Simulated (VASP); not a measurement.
# Ag3IO: pressure against volume, fitted and tested on a withheld row

System: Ag3IO, 1 I, 3 Ag and 1 O in the cell. It takes the structure of a Materials Project entry for Ag3SI (space group 1 there), with some of its atoms replaced by other elements, volume scaled by an estimate. From the study “Ag3IO with LAK: from relaxation to properties”.

Method: LAK; plane waves and PAW (I, Ag, O); invented cell; LAK; plane waves and PAW (I, Ag, O); invented cell (VASP 6.6.1). Settings shared by all rows: PAW datasets (I, Ag, O), PAW release PBE 64, 6×6×6 k-mesh, ENCUT 520 eV, ISMEAR -1, SIGMA 0.05 eV. Spin-orbit coupling is left out, and with elements this heavy it would split and shift bands near the Fermi level. All values are for a static lattice at zero temperature.

Each row is one run; the cell is scaled evenly and the fractional positions agree within 0.0002.

Results; the value marked ? is withheld:

```
volume (Å³/atom)  pressure (GPa)
          20.025           4.221
          20.451           2.664
          20.877           1.311
          21.303               ?
          21.729          -1.052
```

**Question.** What pressure should the row at volume = 21.303 Å³/atom hold? Fit a suitable law to the other rows.

**Law.** The bulk modulus is B = −dP/d ln V, and it changes with volume, so the pressure is fitted as a parabola in u = ln(V/20.877). In symbols, P = c0 + c1 u + c2 u², with pressure in GPa.

**Fit.** Least squares on 4 rows gives c0 = 1.29795, c1 = -64.2324 and c2 = 138.498.

```
volume (Å³/atom)          u  computed      fit  computed − fit
          20.025  -0.041667     4.221   4.2147          0.0063
          20.451  -0.020616     2.664   2.6811         -0.0171
          20.877          0     1.311   1.2979          0.0131
          21.729       0.04    -1.052  -1.0497         -0.0023
```

At V = 20.877, where u = 0, the slope gives B = −dP/d ln V = 64.2 GPa. The fit crosses zero pressure at u = 0.0212, V = 21.32 Å³/atom.

Shape and fractional positions are held, so this modulus can lie above that of a cell free to relax.

**Prediction.** At volume = 21.303 Å³/atom, u = 0.0202, so the law predicts 0.0570 GPa. The computed value is 0.075 GPa, 0.0180 above the prediction. The row lies between fitted rows, so this is an interpolation.

Wall times in the study that this comes from, which may hold more runs than are used here (VASP, SCF, Ag3IO, 5 atoms, k-mesh 6×6×6, cutoff 520 eV): 5 runs, 3.3 to 3.7 min each, on 2 MPI ranks of Intel Xeon 6975P-C (Granite Rapids), shared host.

[Lines on the potential files, build, host, timing and source positions are cut from VASP's logs without a mark.]

[Logs are printed without paths, hosts, clocks, repeated set-up lines and the standing remarks that a program may print on its own settings, such as how far it seeks lower states.]

[Hosts, paths, dates, database ids (printed as entryN), source tags and the programs' standing remarks are cut or masked in the printed files.]

[A measured line is paired with the nearest computed mode of its activity, which favours agreement.]

[In band tables of VASP the shares of atoms and orbitals are scaled to a sum of 1 inside the atoms' spheres.]
